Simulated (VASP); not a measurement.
# Ti2AlC (P6_3/mmc) in VASP: further runs

The runs below take Ti2AlC through single point, with r2SCAN.

All numbers are computed with VASP 6.6.1; they aren't measurements. Logs are shortened: lines on timing, memory, paths and dates and some standing lists are left out, and cuts for length are marked.

## 1. The structure

Symmetry: P6_3/mmc, No. 194, hexagonal system. The conventional cell has a = 3.084 Å, b = 3.084 Å, c = 13.866 Å, α = 90.00°, β = 90.00°, γ = 120.00°. Ti (site symmetry 3m) has 3 C at 2.12 Å as nearest neighbours. Al (site symmetry -6m2) is surrounded by 6 Ti at 2.93 Å and 6 Al at 3.08 Å. Around C (site symmetry -3m) lie 6 Ti at 2.12 Å.

The cell comes from a database or a generator and needn't be the stable form of this composition.

## 2. Single point, r2SCAN

Input file POSCAR:

```
Ti2AlC
1.0
    3.0836927255      0.0000000000      0.0000000000
   -1.5418463627      2.6705562377      0.0000000000
    0.0000000000      0.0000000000     13.8657162256
Ti Al C
4 2 2
Direct
    0.3333333333      0.6666666667      0.0825388544
    0.6666666667      0.3333333333      0.5825388544
    0.6666666667      0.3333333333      0.9174611456
    0.3333333333      0.6666666667      0.4174611456
    0.3333333333      0.6666666667      0.7500000000
    0.6666666667      0.3333333333      0.2500000000
    0.0000000000      0.0000000000      0.0000000000
    0.0000000000      0.0000000000      0.5000000000
```

Input file INCAR.step1:

```
ALGO = Normal ; EDIFF = 1E-4
ENCUT = 520 ; GGA = PE
ISMEAR = 0 ; LASPH = T
LCHARG = F ; LREAL = F
LWAVE = T ; NBANDS = 41
NELM = 60 ; PREC = Accurate
SIGMA = 0.1
```

Input file INCAR.step2:

```
ALGO = Normal ; EDIFF = 1E-6
ENCUT = 520 ; ISIF = 2
ISMEAR = 0 ; ISTART = 1
LASPH = T ; LCHARG = F
LMIXTAU = T ; LREAL = F
LWAVE = F ; METAGGA = R2SCAN
NBANDS = 41 ; NELM = 60
PREC = Accurate ; SIGMA = 0.1
```

Input file KPOINTS:

```
k-points
0
Gamma
  12 12 4
```

Potentials or basis: VASP PAW PBE potentials, release 64 (Ti_sv, Al, C).

Command:

```
cat potpaw_PBE.64/Ti_sv/POTCAR potpaw_PBE.64/Al/POTCAR potpaw_PBE.64/C/POTCAR > POTCAR
cp INCAR.step1 INCAR
mpirun -np 1 vasp_std > vasp.out
cp INCAR.step2 INCAR
mpirun -np 1 vasp_std > vasp.out
```

OUTCAR:

```text
EDIFF = 1E-6
   ENCUT = 520
   ISIF = 2
   ISMEAR = 0
   ISTART = 1
   LASPH = T
   LREAL = F
   METAGGA = R2SCAN
   NELM = 60
   PREC = Accurate

 ion  position               nearest neighbor table
   1  0.333  0.667  0.083-   7 2.12   7 2.12   7 2.12   3 2.90   3 2.90   3 2.90   6 2.93   6 2.93
                             6 2.93
   2  0.667  0.333  0.583-   8 2.12   8 2.12   8 2.12   4 2.90   4 2.90   4 2.90   5 2.93   5 2.93
                             5 2.93
   3  0.667  0.333  0.917-   7 2.12   7 2.12   7 2.12   1 2.90   1 2.90   1 2.90   5 2.93   5 2.93
                             5 2.93
   4  0.333  0.667  0.417-   8 2.12   8 2.12   8 2.12   2 2.90   2 2.90   2 2.90   6 2.93   6 2.93
                             6 2.93
   5  0.333  0.667  0.750-   2 2.93   3 2.93   2 2.93   3 2.93   2 2.93   3 2.93
   6  0.667  0.333  0.250-   1 2.93   4 2.93   1 2.93   4 2.93   1 2.93   4 2.93
   7  0.000  0.000  0.000-   1 2.12   3 2.12   1 2.12   3 2.12   3 2.12   1 2.12
   8  0.000  0.000  0.500-   2 2.12   4 2.12   4 2.12   2 2.12   2 2.12   4 2.12

  LATTYP: Found a hexagonal cell.
 ALAT       =     3.0836927255
 C/A-ratio  =     4.4964649399

  Lattice vectors:

 A1 = (   3.0836927255,   0.0000000000,   0.0000000000)
 A2 = (  -1.5418463627,   2.6705562377,   0.0000000000)
 A3 = (   0.0000000000,   0.0000000000,  13.8657162256)

Analysis of symmetry for initial positions (statically):
=====================================================================
 Subroutine PRICEL returns:
 Original cell was already a primitive cell.

 Routine SETGRP: Setting up the symmetry group for a
 hexagonal supercell.

 Subroutine GETGRP returns: Found 24 space group operations
 (whereof 12 operations were pure point group operations)
 out of a pool of 24 trial point group operations.

The static configuration has the point symmetry D_3d.
 The point group associated with its full space group is D_6h.

Analysis of symmetry for dynamics (positions and initial velocities):
=====================================================================
 Subroutine PRICEL returns:
 Original cell was already a primitive cell.

 Routine SETGRP: Setting up the symmetry group for a
 hexagonal supercell.

 Subroutine GETGRP returns: Found 24 space group operations
 (whereof 12 operations were pure point group operations)
 out of a pool of 24 trial point group operations.

The dynamic configuration has the point symmetry D_3d.
 The point group associated with its full space group is D_6h.

 Subroutine INISYM returns: Found 24 space group operations
 (whereof 12 operations are pure point group operations),
 and found     1 'primitive' translations
[... 111 lines left out ...]
   IBRION =     -1    ionic relax: 0-MD 1-quasi-New 2-CG
   NFREE  =      0    steps in history (QN), initial steepest desc. (CG)
   ISIF   =      2    stress and relaxation
   ISYM   =      2    0-nonsym 1-usesym 2-fastsym
   POTIM  = 0.5000    time-step for ionic-motion
   TEBEG  =    0.0;   TEEND  =   0.0 temperature during run
   PSTRESS=    0.0 pullay stress
   NELECT =      62.0000    total number of electrons
   NUPDOWN=      -1.0000    fix difference up-down
   EMIN   =  10.00;   EMAX   =-10.00  energy-range for DOS
   EFERMI =   0.00;   METHOD = LEGACY
   ISMEAR =     0;   SIGMA  =   0.10  broadening in eV -4-tet -1-fermi 0-gaus
   EFERMI_NEDOS =   21; number of points for ismear=-14 and -15
   IALGO  =     38    algorithm
   IMIX   =      4    mixing-type and parameters
     AMIX     =   0.40;   BMIX     =  1.00
     AMIX_MAG =   1.60;   BMIX_MAG =  1.00
  volume/ion in A,a.u.               =      14.27        96.32
  Fermi-wavevector in a.u.,A,eV,Ry     =   1.335571  2.523863 24.269395  1.783750
  Thomas-Fermi vector in A             =   2.464265
   LORBIT       =      0    0 simple, 1 ext, 2 COOP (PROOUT), +10 PAW based schemes
   METAGGA = R2SCAN    functional components
   LHFCALC =     F    Hartree Fock is set to
   AEXX    =    0.0000 exact exchange contribution
   IVDW    =     0    specifies the selected vdW correction
   LEPSILON=     F    determine dielectric tensor
   LRPA    =     F    only Hartree local field effects (RPA)
 non-spin polarized calculation
 Gauss-broadening in eV      SIGMA  =   0.10
  energy-cutoff  :      520.00
  volume of cell :      114.19
 maximum number of plane-waves:      3104
 NGX is ok and might be reduce to    24
   NGX = 11   NGY = 11   NGZ = 51

 number of electron      61.9999987 magnetization

 Free energy of the ion-electron system (eV)
  ---------------------------------------------------
  ext. energy  EPLUGINS =         0.00000000
  ---------------------------------------------------
  free energy    TOTEN  =       -91.48178458 eV

  energy without entropy =      -91.46943059  energy(sigma->0) =      -91.47560758

 E-fermi :   7.8360     XC(G=0): -12.0952

 val. band max:        7.8270457218   @ k =   0.2500   0.2500   0.0000
 cond. band min:       7.8492912800   @ k =   0.3333   0.3333   0.2500
 fundamental gap:      0.0222455582
 Fermi energy:         7.8360494231

 k-point     1 :       0.0000    0.0000    0.0000
  band No.  band energies     occupation
      1     -51.2167      2.00000
      2     -51.2166      2.00000
      3     -51.1451      2.00000
      4     -51.1450      2.00000
      5     -26.6928      2.00000
      6     -26.6908      2.00000
[... 1045 lines left out ...]
     40      10.7319      0.00000
     41      10.8593      0.00000

 [... further k-points ...]
[... 5 lines left out ...]
  --------------------------------------------------------------------------------------
  -------------------------------------------------------------------------------------
  Total       -2.5129936     -2.5129936     -2.5565103     -0.0000000      0.0000000      0.0000000
  in kB      -35.2603679    -35.2603679    -35.8709597     -0.0000000      0.0000000      0.0000000
  external PRESSURE =     -35.4638985 kB  Pullay stress =       0.0000000 kB

 VOLUME and BASIS-vectors are now :
 -----------------------------------------------------------------------------
  energy-cutoff  :      520.00
  volume of cell :      114.19
      direct lattice vectors                 reciprocal lattice vectors
     3.083692726  0.000000000  0.000000000     0.324286526  0.187226913  0.000000000
    -1.541846363  2.670556238  0.000000000     0.000000000  0.374453826  0.000000000
     0.000000000  0.000000000 13.865716226     0.000000000  0.000000000  0.072120328

 POSITION                                       TOTAL-FORCE (eV/Angst)
 -----------------------------------------------------------------------------------
     -0.00000      1.78037      1.14446        -0.000000      0.000000      0.092618
      1.54185      0.89019      8.07732         0.000000      0.000000      0.092618
      1.54185      0.89019     12.72126         0.000000      0.000000     -0.092618
     -0.00000      1.78037      5.78840        -0.000000     -0.000000     -0.092618
     -0.00000      1.78037     10.39929         0.000000      0.000000      0.000000
      1.54185      0.89019      3.46643        -0.000000     -0.000000      0.000000
      0.00000      0.00000      0.00000        -0.000000     -0.000000      0.000000
      0.00000      0.00000      6.93286        -0.000000     -0.000000      0.000000
 -----------------------------------------------------------------------------------
    total drift:                               -0.000000      0.000000     -0.000000

  FREE ENERGIE OF THE ION-ELECTRON SYSTEM (eV)
  ---------------------------------------------------
  free  energy   TOTEN  =       -91.4817845793 eV

  energy  without entropy=      -91.4694305868  energy(sigma->0) =      -91.47560758
```

Wall time 7.2 min (1 thread of Intel Xeon 6975P-C (Granite Rapids), shared host); peak memory 0.39 GiB.

What came out:

| Property | Result |
| --- | --- |
| Free energy | -91.4818 eV |
| Pressure | -3.5 GPa |
| Largest force | 0.093 eV/Å |
| Band gap on the k mesh | none (metal or under the smearing width) |

Forces in eV/Å, atoms in the order of the input:
```
Ti   0.000  0.000  0.093
Ti   0.000  0.000  0.093
Ti   0.000  0.000 -0.093
Ti   0.000  0.000 -0.093
Al   0.000  0.000  0.000
Al   0.000  0.000  0.000
C    0.000  0.000  0.000
C    0.000  0.000  0.000
```

Caveat: the PAW data sets were made with another functional, which shifts forces and pressure a little.

## 3. Single point, r2SCAN

This run uses another cell than the first one, of 14.69 Å³/atom, 1.029 times its volume.

Input file POSCAR:

```
Ti2AlC
1.0
    3.1114274634      0.0000000000      0.0000000000
   -1.5557137317      2.6945752254      0.0000000000
    0.0000000000      0.0000000000     14.0163127447
Ti Al C
4 2 2
Direct
    0.3333333333      0.6666666667      0.0815956437
    0.6666666667      0.3333333333      0.5815956437
    0.6666666667      0.3333333333      0.9184043563
    0.3333333333      0.6666666667      0.4184043563
    0.3333333333      0.6666666667      0.7500000000
    0.6666666667      0.3333333333      0.2500000000
    0.0000000000      0.0000000000      0.0000000000
    0.0000000000      0.0000000000      0.5000000000
```

Input file INCAR.step1:

```
SYSTEM = Ti2AlC
  PREC = Accurate
  ENCUT = 520
  ISMEAR = 0
  SIGMA = 0.1
  LREAL = .False.
  LASPH = .True.
  NELM = 60
  NBANDS = 41
  GGA = PE
  ALGO = Normal
  EDIFF = 1E-4
  LWAVE = .True.
  LCHARG = .False.
```

Input file INCAR.step2:

```
SYSTEM = Ti2AlC
  PREC = Accurate
  ENCUT = 520
  EDIFF = 1E-6
  ISMEAR = 0
  SIGMA = 0.1
  LREAL = .False.
  LASPH = .True.
  NELM = 60
  ALGO = Normal
  ISIF = 2
  LWAVE = .False.
  LCHARG = .False.
  METAGGA = R2SCAN
  LMIXTAU = .True.
  NBANDS = 41
  ISTART = 1
```

Input file KPOINTS:

```
Automatic mesh
0
Gamma
  12 12 4
  0 0 0
```

Potentials or basis: VASP PAW PBE potentials, release 64 (Ti_sv, Al, C).

Command:

```
cat potpaw_PBE.64/Ti_sv/POTCAR potpaw_PBE.64/Al/POTCAR potpaw_PBE.64/C/POTCAR > POTCAR
cp INCAR.step1 INCAR
mpirun -np 1 vasp_std > vasp.out
cp INCAR.step2 INCAR
mpirun -np 1 vasp_std > vasp.out
```

OUTCAR:

```text
SYSTEM = Ti2AlC
   PREC = Accurate
   ENCUT = 520
   EDIFF = 1E-6
   ISMEAR = 0
   LREAL = .False.
   LASPH = .True.
   NELM = 60
   ISIF = 2
   METAGGA = R2SCAN
   ISTART = 1

 ion  position               nearest neighbor table
   1  0.333  0.667  0.082-   7 2.13   7 2.13   7 2.13   3 2.91   3 2.91   3 2.91   6 2.97   6 2.97
                             6 2.97
   2  0.667  0.333  0.582-   8 2.13   8 2.13   8 2.13   4 2.91   4 2.91   4 2.91   5 2.97   5 2.97
                             5 2.97
   3  0.667  0.333  0.918-   7 2.13   7 2.13   7 2.13   1 2.91   1 2.91   1 2.91   5 2.97   5 2.97
                             5 2.97
   4  0.333  0.667  0.418-   8 2.13   8 2.13   8 2.13   2 2.91   2 2.91   2 2.91   6 2.97   6 2.97
[... 1278 lines left out ...]
  in kB      -70.1833214    -70.1833214    -70.7189681      0.0000000      0.0000000      0.0000000
  external PRESSURE =     -70.3618703 kB  Pullay stress =       0.0000000 kB

 VOLUME and BASIS-vectors are now :
 -----------------------------------------------------------------------------
  energy-cutoff  :      520.00
  volume of cell :      117.51
      direct lattice vectors                 reciprocal lattice vectors
     3.111427463  0.000000000  0.000000000     0.321395890  0.185558004  0.000000000
    -1.555713732  2.694575225  0.000000000     0.000000000  0.371116008  0.000000000
     0.000000000  0.000000000 14.016312745     0.000000000  0.000000000  0.071345440

 POSITION                                       TOTAL-FORCE (eV/Angst)
 -----------------------------------------------------------------------------------
     -0.00000      1.79638      1.14367         0.000000     -0.000000      0.092836
      1.55571      0.89819      8.15183         0.000000      0.000000      0.092836
      1.55571      0.89819     12.87264         0.000000     -0.000000     -0.092836
     -0.00000      1.79638      5.86449         0.000000     -0.000000     -0.092836
     -0.00000      1.79638     10.51223        -0.000000      0.000000     -0.000000
      1.55571      0.89819      3.50408        -0.000000      0.000000     -0.000000
      0.00000      0.00000      0.00000         0.000000     -0.000000     -0.000000
      0.00000      0.00000      7.00816         0.000000     -0.000000     -0.000000
 -----------------------------------------------------------------------------------
    total drift:                                0.000000     -0.000000      0.000000

  FREE ENERGIE OF THE ION-ELECTRON SYSTEM (eV)
  ---------------------------------------------------
  free  energy   TOTEN  =       -91.3662856527 eV

  energy  without entropy=      -91.3552296868  energy(sigma->0) =      -91.36075767
```

OUTCAR.step1:

```text
SYSTEM = Ti2AlC
   PREC = Accurate
   ENCUT = 520
   ISMEAR = 0
   LREAL = .False.
   LASPH = .True.
[... 1309 lines left out ...]
      1.55571      0.89819      3.50408         0.000000     -0.000000      0.000000
      0.00000      0.00000      0.00000         0.000000     -0.000000      0.000000
      0.00000      0.00000      7.00816         0.000000     -0.000000      0.000000
 -----------------------------------------------------------------------------------
    total drift:                                0.000000     -0.000000      0.000000

  FREE ENERGIE OF THE ION-ELECTRON SYSTEM (eV)
  ---------------------------------------------------
  free  energy   TOTEN  =       -62.8658233130 eV

  energy  without entropy=      -62.8547257154  energy(sigma->0) =      -62.86027451
```

OSZICAR.step1:

```text
N       E                     dE             d eps       ncg     rms          rms(c)
DAV:   1     0.774500268941E+03    0.77450E+03   -0.30276E+04  4674   0.172E+03
DAV:   2     0.395433699391E+02   -0.73496E+03   -0.71226E+03  4699   0.530E+02
DAV:   3    -0.675120283884E+02   -0.10706E+03   -0.10381E+03  7206   0.171E+02
DAV:   4    -0.784620256548E+02   -0.10950E+02   -0.10903E+02  6820   0.518E+01
DAV:   5    -0.791883974708E+02   -0.72637E+00   -0.72602E+00  7247   0.121E+01    0.293E+01
DAV:   6    -0.629477994567E+02    0.16241E+02   -0.12529E+02  6493   0.655E+01    0.786E+00
DAV:   7    -0.629012796128E+02    0.46520E-01   -0.14512E+01  6859   0.198E+01    0.527E+00
DAV:   8    -0.628628535420E+02    0.38426E-01   -0.78763E-01  6841   0.478E+00    0.218E+00
DAV:   9    -0.628603154439E+02    0.25381E-02   -0.20052E-01  6896   0.243E+00    0.779E-01
DAV:  10    -0.628652102036E+02   -0.48948E-02   -0.23530E-02  6551   0.100E+00    0.379E-01
DAV:  11    -0.628657566712E+02   -0.54647E-03   -0.63100E-03  6670   0.475E-01    0.448E-02
DAV:  12    -0.628658233130E+02   -0.66642E-04   -0.52518E-04  5150   0.144E-01
   1 F= -.62865823E+02 E0= -.62860275E+02  d E =-.110976E-01
```

It took 7.4 min on 1 thread of Intel Xeon 6975P-C (Granite Rapids), shared host; peak memory 0.4 GiB.

What came out:

```
Free energy            : -91.3663 eV
Pressure               : -7.0 GPa
Largest force          : 0.093 eV/Å
Band gap on the k mesh : none (metal or under the smearing width)
```

Forces on the atoms (eV/Å):
```
Ti   0.000  0.000  0.093
Ti   0.000  0.000  0.093
Ti   0.000  0.000 -0.093
Ti   0.000  0.000 -0.093
Al   0.000  0.000  0.000
Al   0.000  0.000  0.000
C    0.000  0.000  0.000
C    0.000  0.000  0.000
```

Caveat: the PAW data sets were made with another functional, which shifts forces and pressure a little.
